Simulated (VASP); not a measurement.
The cell holds one W (bcc) (100) slab, with vacuum along c, ions free to move until forces fall under 0.03 eV/Å, no reconstruction beyond this cell, dipole correction on.

Here is the system:

```
CELL_PARAMETERS angstrom
      3.17276     0.00000     0.00000
      0.00000     3.17276     0.00000
      0.00000     0.00000    24.57887
ATOMIC_POSITIONS crystal
  W  0.50000 0.00000 0.34560
  W  0.00000 0.50000 0.40187
  W  0.50000 0.00000 0.46889
  W  0.00000 0.50000 0.53111
  W  0.50000 0.00000 0.59813
  W  0.00000 0.50000 0.65440
```

Method: r2SCAN meta-GGA, VASP's PBE PAW potentials (set 64) (plane waves; VASP 6.6.1). Settings: 400 eV cut-off, 9×9×1 Γ-centred mesh, first-order Methfessel-Paxton smearing of 0.10 eV, potentials W_sv.

Slab and bulk use different k-meshes, so the surface energy is good to a few per cent at best. Unless said otherwise, spin-orbit coupling is left out, though it shifts the bands of the heavy elements here.

Task: Predict its surface energy, work function, band gap (on the k-mesh).

Result: 
```yaml
surface_energy: 4.35 J/m^2
work_function: 4.16 eV
band gap (on the k-mesh): none (metal, semimetal or under 0.01 eV)
```

Measured: work function 4.65 eV (computed value off by -0.49 eV), as given by Richard Tran et al., Surface Science (2019), arXiv:1902.07811.

The cell is a thin slab with vacuum, built from W (bcc): (100) face.
